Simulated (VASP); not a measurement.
# TlCl: band edges, masses and strain, part 4 of 8

Aim: the gap of TlCl, the masses at its band edges and their response to strain. The start is a computed cell from the Materials Project.

VASP 6.6.1, plane waves and PAW; the level of theory is named at each step.

So far, least gap on mesh and path (eV): step 3 (bands on a dense mesh, LDA) 2.14; step 5 (bands with spin-orbit coupling, LDA, spin-orbit coupling) 1.99.

**7. Dielectric tensor, Born charges and zone-centre modes**

This step: LDA; plane waves and PAW (Tl_d, Cl) (VASP 6.6.1).

Perturbation theory gives the screening, the Born charges and the zone-centre modes; it wants a tight threshold.

Contents of INCAR:

```
SYSTEM = TlCl
PREC = Accurate
ENCUT = 400
EDIFF = 1E-08
NELM = 100
ISMEAR = 0
SIGMA = 0.02
LREAL = .FALSE.
ALGO = Normal
GGA = CA
NBANDS = 16
LORBIT = 11
LWAVE = .FALSE.
LCHARG = .FALSE.
KPAR = 4
IBRION = 8
LEPSILON = .TRUE.
```

Contents of POSCAR:

```
TlCl
1.0
    0.0000000000      3.2195510000      3.2195510000
    3.2195510000      0.0000000000      3.2195510000
    3.2195510000      3.2195510000      0.0000000000
Tl Cl
1 1
Direct
    0.0000000000      0.0000000000      0.0000000000
    0.5000000000      0.5000000000      0.5000000000
```

Contents of KPOINTS:

```
Automatic mesh
0
Gamma
10 10 10
0 0 0
```

The projector-augmented-wave data sets are Tl_d and Cl (LDA family, release 64).

Command:

```
$ mpirun -np 4 vasp_std
```

The program printed:

```text
[... set-up lines as in an earlier step ...]
 entering main loop
       N       E                     dE             d eps       ncg     rms          rms(c)
DAV:   1     0.805702312999E+02    0.80570E+02   -0.85964E+03  1616   0.869E+02
DAV:   2    -0.390377048701E+01   -0.84474E+02   -0.82088E+02  1880   0.201E+02
DAV:   3    -0.721734543220E+01   -0.33136E+01   -0.33086E+01  1768   0.362E+01
DAV:   4    -0.724221010802E+01   -0.24865E-01   -0.24863E-01  2080   0.369E+00
DAV:   5    -0.724257817863E+01   -0.36807E-03   -0.36807E-03  1912   0.414E-01    0.326E+00
DAV:   6    -0.691729065160E+01    0.32529E+00   -0.75385E-01  1832   0.420E+00    0.206E+00
DAV:   7    -0.689786081285E+01    0.19430E-01   -0.10930E-01  1952   0.143E+00    0.116E+00
DAV:   8    -0.689474949044E+01    0.31113E-02   -0.16991E-02  1864   0.853E-01    0.234E-01
DAV:   9    -0.689419869314E+01    0.55080E-03   -0.29075E-03  1912   0.260E-01    0.886E-02
DAV:  10    -0.689431274125E+01   -0.11405E-03   -0.30290E-04  1904   0.902E-02    0.244E-02
DAV:  11    -0.689429102587E+01    0.21715E-04   -0.15075E-04  1864   0.553E-02    0.109E-02
DAV:  12    -0.689429118862E+01   -0.16275E-06   -0.97906E-06  1872   0.181E-02    0.960E-03
DAV:  13    -0.689429109505E+01    0.93577E-07   -0.17535E-06  2120   0.731E-03    0.328E-03
DAV:  14    -0.689429114060E+01   -0.45556E-07   -0.19835E-07  1912   0.258E-03    0.105E-03
DAV:  15    -0.689429112036E+01    0.20243E-07   -0.76486E-08  1824   0.150E-03    0.143E-04
DAV:  16    -0.689429112094E+01   -0.57662E-09   -0.59514E-09  1112   0.438E-04
   1 F= -.68942911E+01 E0= -.68942911E+01  d E =-.588018E-36
 Linear response reoptimize wavefunctions to high precision
DAV:   1    -0.689429112080E+01    0.13915E-09   -0.71873E-10  1384   0.181E-04
DAV:   2    -0.689429112083E+01   -0.36380E-10   -0.90462E-11  1032   0.606E-05
 Linear response G [H, r] |phi>, progress :
  Direction:   1
       N       E                     dE             d eps       ncg     rms
RMM:   1    -0.850867673741E+02   -0.85087E+02   -0.25335E+01  2640   0.780E+01
RMM:   2    -0.784529223981E+02    0.66338E+01   -0.46720E+00  2529   0.121E+01
RMM:   3    -0.785190533880E+02   -0.66131E-01   -0.94860E-02  2616   0.182E+00
RMM:   4    -0.785208634519E+02   -0.18101E-02   -0.34784E-03  2729   0.265E-01
RMM:   5    -0.785208849338E+02   -0.21482E-04   -0.12089E-04  2809   0.501E-02
RMM:   6    -0.785208844025E+02    0.53132E-06    0.13870E-05  2883   0.107E-02
RMM:   7    -0.785208841010E+02    0.30156E-06    0.32927E-05  2881   0.367E-03
RMM:   8    -0.785208870187E+02   -0.29178E-05    0.51737E-05  2415   0.220E-03
RMM:   9    -0.785208881407E+02   -0.11220E-05    0.12789E-04  2145   0.194E-03
RMM:  10    -0.785208870907E+02    0.10501E-05    0.34106E-05  2044   0.190E-03
RMM:  11    -0.785208881951E+02   -0.11044E-05    0.31674E-05  1927   0.189E-03
RMM:  12    -0.785208862450E+02    0.19501E-05    0.37008E-05  1892   0.189E-03
 Linear response G [H, r] |phi>, progress :
  Direction:   2
       N       E                     dE             d eps       ncg     rms
RMM:   1    -0.912122143979E+02   -0.91212E+02   -0.84835E+01  2651   0.778E+01
RMM:   2    -0.874258986974E+02    0.37863E+01   -0.37076E+00  2504   0.112E+01
RMM:   3    -0.874723001463E+02   -0.46401E-01   -0.75824E-02  2614   0.169E+00
RMM:   4    -0.874736183821E+02   -0.13182E-02   -0.26817E-03  2758   0.244E-01
RMM:   5    -0.874736372159E+02   -0.18834E-04   -0.64072E-05  2847   0.458E-02
RMM:   6    -0.874736386331E+02   -0.14172E-05    0.23474E-05  2900   0.970E-03
RMM:   7    -0.874736416498E+02   -0.30167E-05    0.16497E-05  2898   0.333E-03
RMM:   8    -0.874736420540E+02   -0.40418E-06   -0.40685E-04  2428   0.201E-03
RMM:   9    -0.874736423551E+02   -0.30118E-06   -0.45154E-04  2162   0.179E-03
RMM:  10    -0.874736430892E+02   -0.73406E-06   -0.45972E-04  2049   0.175E-03
RMM:  11    -0.874736415308E+02    0.15584E-05   -0.47529E-04  1951   0.174E-03
RMM:  12    -0.874736424559E+02   -0.92515E-06   -0.38768E-04  1909   0.174E-03
 Linear response G [H, r] |phi>, progress :
  Direction:   3
       N       E                     dE             d eps       ncg     rms
RMM:   1    -0.835427513708E+02   -0.83543E+02   -0.10182E+01  2558   0.776E+01
RMM:   2    -0.793018777223E+02    0.42409E+01   -0.42315E+00  2507   0.113E+01
RMM:   3    -0.793555232288E+02   -0.53646E-01   -0.91118E-02  2612   0.176E+00
RMM:   4    -0.793569062461E+02   -0.13830E-02   -0.33370E-03  2744   0.246E-01
RMM:   5    -0.793569329408E+02   -0.26695E-04   -0.25979E-04  2810   0.478E-02
RMM:   6    -0.793569247718E+02    0.81689E-05   -0.51735E-05  2877   0.105E-02
RMM:   7    -0.793569235817E+02    0.11901E-05   -0.68062E-05  2798   0.387E-03
RMM:   8    -0.793569249982E+02   -0.14165E-05   -0.17917E-04  2393   0.245E-03
RMM:   9    -0.793569233994E+02    0.15988E-05   -0.93566E-05  2158   0.220E-03
RMM:  10    -0.793569231871E+02    0.21235E-06   -0.67264E-05  1965   0.215E-03
RMM:  11    -0.793569232441E+02   -0.57086E-07   -0.83439E-05  1858   0.215E-03
RMM:  12    -0.793569256073E+02   -0.23631E-05   -0.13026E-04  1783   0.215E-03
 Linear response to external field (no local field effect), progress :
  Direction:   1
       N       E                     dE             d eps       ncg     rms          rms(c)
RMM:   1    -0.582578536586E+00   -0.58258E+00   -0.23687E+00  3027   0.341E+00
RMM:   2    -0.608130697658E+00   -0.25552E-01   -0.10759E-02  2581   0.519E-01
RMM:   3    -0.608256095494E+00   -0.12540E-03   -0.24859E-04  2536   0.721E-02
RMM:   4    -0.608257208986E+00   -0.11135E-05   -0.12422E-05  2549   0.124E-02
RMM:   5    -0.608257177049E+00    0.31937E-07   -0.70476E-07  2525   0.249E-03
RMM:   6    -0.608257174767E+00    0.22815E-08   -0.53845E-08  2236   0.558E-04
 change of polarisation eV/A/(eV/A) component  1 :     1.217     0.132     0.080
 dielectric tensor                  component  1 :     4.298     0.357     0.217
 Linear response to external field (no local field effect), progress :
  Direction:   2
       N       E                     dE             d eps       ncg     rms          rms(c)
RMM:   1    -0.929641919175E+00   -0.92964E+00   -0.42328E+00  3013   0.381E+00
RMM:   2    -0.965528135814E+00   -0.35886E-01   -0.15103E-02  2580   0.585E-01
RMM:   3    -0.965710321872E+00   -0.18219E-03   -0.29883E-04  2544   0.817E-02
RMM:   4    -0.965711890044E+00   -0.15682E-05   -0.12839E-05  2550   0.134E-02
RMM:   5    -0.965711863135E+00    0.26908E-07   -0.70801E-07  2540   0.265E-03
RMM:   6    -0.965711860528E+00    0.26073E-08   -0.53315E-08  2237   0.584E-04
 change of polarisation eV/A/(eV/A) component  2 :     0.132     1.931    -0.112
[...]
Direction:   3
       N       E                     dE             d eps       ncg     rms          rms(c)
RMM:   1    -0.678241009670E+00   -0.67824E+00   -0.29798E+00  2914   0.347E+00
RMM:   2    -0.704383103444E+00   -0.26142E-01   -0.13537E-02  2578   0.554E-01
RMM:   3    -0.704529762614E+00   -0.14666E-03   -0.26476E-04  2520   0.757E-02
RMM:   4    -0.704531306046E+00   -0.15434E-05   -0.12303E-05  2539   0.127E-02
RMM:   5    -0.704531281878E+00    0.24168E-07   -0.66531E-07  2550   0.255E-03
RMM:   6    -0.704531280452E+00    0.14263E-08   -0.50793E-08  2208   0.557E-04
 change of polarisation eV/A/(eV/A) component  3 :     0.080    -0.112     1.409
 dielectric tensor                  component  3 :     0.217    -0.303     4.820
 Linear response to external field, progress :
  Direction:   1
       N       E                     dE             d eps       ncg     rms          rms(c)
RMM:   1    -0.730282381009E+00   -0.73028E+00   -0.31951E+00  6408   0.356E+00
RMM:   2    -0.759347239627E+00   -0.29065E-01   -0.13130E-02  5602   0.553E-01    0.166E+00
RMM:   3    -0.671754780556E+00    0.87592E-01   -0.97880E-02  4806   0.174E+00    0.772E-01
RMM:   4    -0.680052695150E+00   -0.82979E-02   -0.55841E-02  5391   0.126E+00    0.258E-01
RMM:   5    -0.693031747889E+00   -0.12979E-01   -0.17241E-03  5461   0.280E-01    0.369E-02
RMM:   6    -0.693578144241E+00   -0.54640E-03   -0.76530E-05  5549   0.480E-02    0.163E-02
RMM:   7    -0.694223587526E+00   -0.64544E-03   -0.54537E-06  5400   0.137E-02    0.508E-03
RMM:   8    -0.694291058130E+00   -0.67471E-04   -0.25034E-07  5578   0.278E-03    0.179E-03
RMM:   9    -0.694296437925E+00   -0.53798E-05   -0.23713E-07  5593   0.221E-03    0.418E-04
RMM:  10    -0.694292044656E+00    0.43933E-05    0.25062E-08  5235   0.751E-04    0.244E-04
RMM:  11    -0.694292681793E+00   -0.63714E-06    0.32736E-07  5044   0.294E-04    0.142E-05
RMM:  12    -0.694292415565E+00    0.26623E-06   -0.56567E-08  4114   0.969E-05    0.226E-05
RMM:  13    -0.694292413155E+00    0.24098E-08    0.20107E-07  2620   0.536E-05    0.424E-06
 change of polarisation eV/A/(eV/A) component  1 :     1.291     0.070     0.037
 dielectric tensor                  component  1 :     4.499     0.191     0.099
 Linear response to external field, progress :
  Direction:   2
       N       E                     dE             d eps       ncg     rms          rms(c)
RMM:   1    -0.730089411990E+00   -0.73009E+00   -0.31931E+00  6419   0.356E+00
RMM:   2    -0.759346660272E+00   -0.29257E-01   -0.13135E-02  5604   0.552E-01    0.166E+00
RMM:   3    -0.671750610754E+00    0.87596E-01   -0.97953E-02  4817   0.174E+00    0.772E-01
RMM:   4    -0.680052442606E+00   -0.83018E-02   -0.55909E-02  5402   0.126E+00    0.258E-01
RMM:   5    -0.693029410572E+00   -0.12977E-01   -0.17249E-03  5468   0.280E-01    0.368E-02
RMM:   6    -0.693578210748E+00   -0.54880E-03   -0.76688E-05  5558   0.480E-02    0.162E-02
RMM:   7    -0.694223163142E+00   -0.64495E-03   -0.54733E-06  5398   0.137E-02    0.509E-03
RMM:   8    -0.694290632838E+00   -0.67470E-04   -0.25833E-07  5588   0.279E-03    0.180E-03
RMM:   9    -0.694296124465E+00   -0.54916E-05   -0.26141E-07  5575   0.221E-03    0.418E-04
RMM:  10    -0.694291651273E+00    0.44732E-05   -0.13953E-07  5266   0.759E-04    0.247E-04
RMM:  11    -0.694292350521E+00   -0.69925E-06   -0.31270E-07  5052   0.299E-04    0.144E-05
RMM:  12    -0.694292095586E+00    0.25493E-06   -0.25676E-07  4159   0.993E-05    0.233E-05
RMM:  13    -0.694292088322E+00    0.72642E-08   -0.14787E-07  2621   0.544E-05    0.457E-06
 change of polarisation eV/A/(eV/A) component  2 :     0.037     1.291    -0.001
 dielectric tensor                  component  2 :     0.101     4.499    -0.004
 Linear response to external field, progress :
  Direction:   3
       N       E                     dE             d eps       ncg     rms          rms(c)
RMM:   1    -0.730089591088E+00   -0.73009E+00   -0.31931E+00  6420   0.357E+00
RMM:   2    -0.759347846200E+00   -0.29258E-01   -0.13140E-02  5603   0.552E-01    0.166E+00
RMM:   3    -0.671750475459E+00    0.87597E-01   -0.97947E-02  4817   0.174E+00    0.772E-01
RMM:   4    -0.680052431537E+00   -0.83020E-02   -0.55912E-02  5403   0.126E+00    0.258E-01
RMM:   5    -0.693029452680E+00   -0.12977E-01   -0.17245E-03  5470   0.280E-01    0.368E-02
RMM:   6    -0.693578313447E+00   -0.54886E-03   -0.76684E-05  5549   0.480E-02    0.162E-02
RMM:   7    -0.694223159979E+00   -0.64485E-03   -0.54716E-06  5399   0.137E-02    0.509E-03
RMM:   8    -0.694290592154E+00   -0.67432E-04   -0.26050E-07  5572   0.279E-03    0.179E-03
RMM:   9    -0.694296127982E+00   -0.55358E-05   -0.26706E-07  5599   0.221E-03    0.418E-04
RMM:  10    -0.694291645210E+00    0.44828E-05   -0.17805E-07  5232   0.759E-04    0.247E-04
RMM:  11    -0.694292345911E+00   -0.70070E-06   -0.82774E-07  5070   0.300E-04    0.145E-05
RMM:  12    -0.694292092454E+00    0.25346E-06   -0.32079E-07  4120   0.995E-05    0.233E-05
RMM:  13    -0.694292082105E+00    0.10349E-07   -0.14512E-07  2664   0.545E-05    0.460E-06
 change of polarisation eV/A/(eV/A) component  3 :    -0.003     0.027     1.291
 dielectric tensor                  component  3 :    -0.008     0.072     4.499
 Linear response DOF=           2
 Linear response progress:
  Degree of freedom:   1/  2
       N       E                     dE             d eps       ncg     rms          rms(c)
RMM:   1    -0.341164891520E+00   -0.34116E+00   -0.25174E-01  5357   0.353E+00
RMM:   2    -0.342231604925E+00   -0.10667E-02   -0.29319E-03  5053   0.410E-01    0.354E-02
RMM:   3    -0.342014723348E+00    0.21688E-03   -0.52768E-05  5788   0.528E-02    0.193E-02
RMM:   4    -0.341741752264E+00    0.27297E-03   -0.65779E-06  5740   0.162E-02    0.332E-03
RMM:   5    -0.341747682741E+00   -0.59305E-05   -0.16795E-07  6108   0.272E-03    0.179E-03
RMM:   6    -0.341757200041E+00   -0.95173E-05   -0.10693E-07  5810   0.200E-03    0.455E-04
RMM:   7    -0.341758563503E+00   -0.13635E-05   -0.44380E-09  6191   0.391E-04    0.244E-04
RMM:   8    -0.341760663246E+00   -0.20997E-05   -0.34704E-09  5880   0.279E-04    0.292E-05
RMM:   9    -0.341760336830E+00    0.32642E-06   -0.15923E-09  6407   0.664E-05    0.889E-06
RMM:  10    -0.341760308243E+00    0.28586E-07   -0.15403E-09  6195   0.364E-05    0.210E-06
RMM:  11    -0.341760305888E+00    0.23549E-08   -0.15915E-09  5946   0.316E-05    0.514E-07
 first order change of Fermi-energy  -0.51933E-04
 force on displaced ion       1 direction 1 :  -0.289   0.000   0.000
 Born effective charge ion    1 direction 1 :   1.839   0.000   0.000
 Linear response progress:
  Degree of freedom:   2/  2
       N       E                     dE             d eps       ncg     rms          rms(c)
RMM:   1    -0.193360598703E+00   -0.19336E+00    0.35056E-02  6864   0.211E+00
RMM:   2    -0.192436687468E+00    0.92391E-03   -0.23577E-03  5125   0.238E-01    0.531E-02
RMM:   3    -0.192811231397E+00   -0.37454E-03   -0.74603E-05  5169   0.426E-02    0.280E-02
RMM:   4    -0.193182081294E+00   -0.37085E-03   -0.41363E-05  4995   0.275E-02    0.817E-03
RMM:   5    -0.193130185586E+00    0.51896E-04   -0.30239E-06  5481   0.852E-03    0.203E-03
RMM:   6    -0.193145851203E+00   -0.15666E-04   -0.16685E-07  5267   0.167E-03    0.945E-04
RMM:   7    -0.193144553930E+00    0.12973E-05   -0.72688E-09  5536   0.496E-04    0.384E-04
RMM:   8    -0.193145863662E+00   -0.13097E-05   -0.61230E-09  5416   0.305E-04    0.614E-05
RMM:   9    -0.193145652158E+00    0.21150E-06   -0.14836E-09  5593   0.886E-05    0.185E-05
RMM:  10    -0.193145572650E+00    0.79508E-07   -0.57958E-10  5621   0.374E-05    0.516E-06
RMM:  11    -0.193145601112E+00   -0.28462E-07    0.27629E-08  5438   0.245E-05    0.114E-06
RMM:  12    -0.193145596542E+00    0.45697E-08    0.41558E-08  3836   0.224E-05    0.240E-07
 first order change of Fermi-energy   0.16255E-02
 force on displaced ion       2 direction 1 :  -0.247   0.000   0.000
 Born effective charge ion    2 direction 1 :  -1.840   0.000   0.000
 Born effective charges drift removed
 Linear response finished
```

Run time: 2.3 min. Hardware: 4 MPI ranks of Intel Xeon 6975P-C (Granite Rapids), shared host; peak memory 1.3 GiB.

OUTCAR, selected parts (step 7):

```text
   k-points           NKPTS =     47   k-points in BZ     NKDIM =     47   number of bands    NBANDS=     16

   NELECT =      20.0000    total number of electrons

  Total       -1.0689475     -1.0689475     -1.0689475      0.0000000      0.0000000      0.0000000
  in kB      -25.6596683    -25.6596683    -25.6596683      0.0000000      0.0000000      0.0000000
  external PRESSURE =     -25.6596683 kB  Pullay stress =       0.0000000 kB

 MACROSCOPIC STATIC DIELECTRIC TENSOR (including local field effects in DFT)
 ------------------------------------------------------
           4.498797     0.000000    -0.000000
           0.000000     4.498797    -0.000000
          -0.000000     0.000000     4.498797
 ------------------------------------------------------

 PIEZOELECTRIC TENSOR (including local field effects)  for field in x, y, z        (C/m^2)
          XX          YY          ZZ          XY          YZ          ZX
  --------------------------------------------------------------------------------
  x     0.00000     0.00000     0.00000     0.00000     0.00000     0.00000
  y     0.00000     0.00000     0.00000     0.00000     0.00000     0.00000
  z     0.00000     0.00000     0.00000     0.00000     0.00000     0.00000

 BORN EFFECTIVE CHARGES (including local field effects) (in |e|, cummulative output)
 ---------------------------------------------------------------------------------
 ion    1
    1     1.83983     0.00000     0.00000
    2     0.00000     1.83983     0.00000
    3     0.00000     0.00000     1.83983
 ion    2
    1    -1.83983     0.00000     0.00000
    2     0.00000    -1.83983     0.00000
    3     0.00000     0.00000    -1.83983

 Eigenvectors and eigenvalues of the dynamical matrix
 ----------------------------------------------------

   1 f  =    1.431765 THz     8.996045 2PiTHz   47.758539 cm-1     5.921301 meV
             X         Y         Z           dx          dy          dz
      0.000000  0.000000  0.000000     0.000000    0.411415    0.000000
      3.219551  3.219551  3.219551     0.000000   -0.911448    0.000000

   2 f  =    1.431765 THz     8.996045 2PiTHz   47.758539 cm-1     5.921301 meV
             X         Y         Z           dx          dy          dz
      0.000000  0.000000  0.000000    -0.411415    0.000000    0.000000
      3.219551  3.219551  3.219551     0.911448    0.000000    0.000000

   3 f  =    1.431765 THz     8.996045 2PiTHz   47.758539 cm-1     5.921301 meV
             X         Y         Z           dx          dy          dz
      0.000000  0.000000  0.000000     0.000000    0.000000   -0.411415
      3.219551  3.219551  3.219551     0.000000    0.000000    0.911448

   4 f/i=    0.042053 THz     0.264227 2PiTHz    1.402741 cm-1     0.173918 meV
             X         Y         Z           dx          dy          dz
      0.000000  0.000000  0.000000     0.000000   -0.911448    0.000000
      3.219551  3.219551  3.219551     0.000000   -0.411415    0.000000

   5 f/i=    0.042053 THz     0.264227 2PiTHz    1.402741 cm-1     0.173918 meV
             X         Y         Z           dx          dy          dz
      0.000000  0.000000  0.000000     0.911448    0.000000    0.000000
      3.219551  3.219551  3.219551     0.411415    0.000000    0.000000

   6 f/i=    0.042053 THz     0.264227 2PiTHz    1.402741 cm-1     0.173918 meV
             X         Y         Z           dx          dy          dz
      0.000000  0.000000  0.000000     0.000000    0.000000    0.911448
      3.219551  3.219551  3.219551     0.000000    0.000000    0.411415

 MACROSCOPIC STATIC DIELECTRIC TENSOR IONIC CONTRIBUTION
 ------------------------------------------------------
          34.143189     0.000000     0.000000
           0.000000    34.143189     0.000000
           0.000000     0.000000    34.143189
 ------------------------------------------------------

 ELASTIC MODULI CONTR FROM IONIC RELAXATION (kBar)
 Direction    XX          YY          ZZ          XY          YZ          ZX
 --------------------------------------------------------------------------------
 XX           0.0000      0.0000      0.0000      0.0000      0.0000      0.0000
 YY           0.0000      0.0000      0.0000      0.0000      0.0000      0.0000
 ZZ           0.0000      0.0000      0.0000      0.0000      0.0000      0.0000
 XY           0.0000      0.0000      0.0000      0.0000      0.0000      0.0000
 YZ           0.0000      0.0000      0.0000      0.0000      0.0000      0.0000
 ZX           0.0000      0.0000      0.0000      0.0000      0.0000      0.0000
 --------------------------------------------------------------------------------

 PIEZOELECTRIC TENSOR IONIC CONTR  for field in x, y, z        (C/m^2)
          XX          YY          ZZ          XY          YZ          ZX
  --------------------------------------------------------------------------------
  x     0.00000     0.00000     0.00000     0.00000     0.00000     0.00000
  y     0.00000     0.00000     0.00000     0.00000     0.00000     0.00000
  z     0.00000     0.00000     0.00000     0.00000     0.00000     0.00000

[... 8 parts as in an earlier step ...]

[... 3 further parts left out ...]
```

Energies printed during the response cycles are not total energies of the cell. The dielectric response converges more slowly with the mesh than energies do, so tensor and charges may still move on a finer one.

This step gave:

```
bands                          : 16
irreducible k points           : 47
pressure of the cell           : -2.566 GPa
largest force of the cell      : 0 eV/Å
Fermi energy                   : 1.510 eV
gap on the k-mesh              : 2.144 eV
least direct gap on the k-mesh : 2.144 eV
```

Electronic dielectric tensor with local fields:

```
4.50 0.00 0.00
0.00 4.50 0.00
0.00 0.00 4.50
```

Ionic part of the static dielectric tensor:

```
34.14  0.00  0.00
 0.00 34.14  0.00
 0.00  0.00 34.14
```

Born effective charge (e), principal values of the symmetric part by kind of site:

| atom | atoms with these values | low | middle | high | mean |
| --- | --- | --- | --- | --- | --- |
| Tl1 | 1 | 1.84 | 1.84 | 1.84 | 1.84 |
| Cl2 | 1 | -1.84 | -1.84 | -1.84 | -1.84 |

In full for Tl1:

```
1.84 0.00 0.00
0.00 1.84 0.00
0.00 0.00 1.84
```

Lines of the infrared spectrum (strongest = 100):

| position (cm⁻¹) | lines merged | squared mode dipole, relative |
| --- | --- | --- |
| 48 | 3 | 100 |

[end of part 4 of 8]

[Lines on the potential files, build, host, timing and source positions are cut from VASP's logs without a mark.]

[Logs are printed without paths, hosts, clocks, repeated set-up lines and the standing remarks that a program may print on its own settings, such as how far it seeks lower states.]

[Hosts, paths, dates, database ids (printed as entryN), source tags and the programs' standing remarks are cut or masked in the printed files.]

[In band tables of VASP the shares of atoms and orbitals are scaled to a sum of 1 inside the atoms' spheres.]
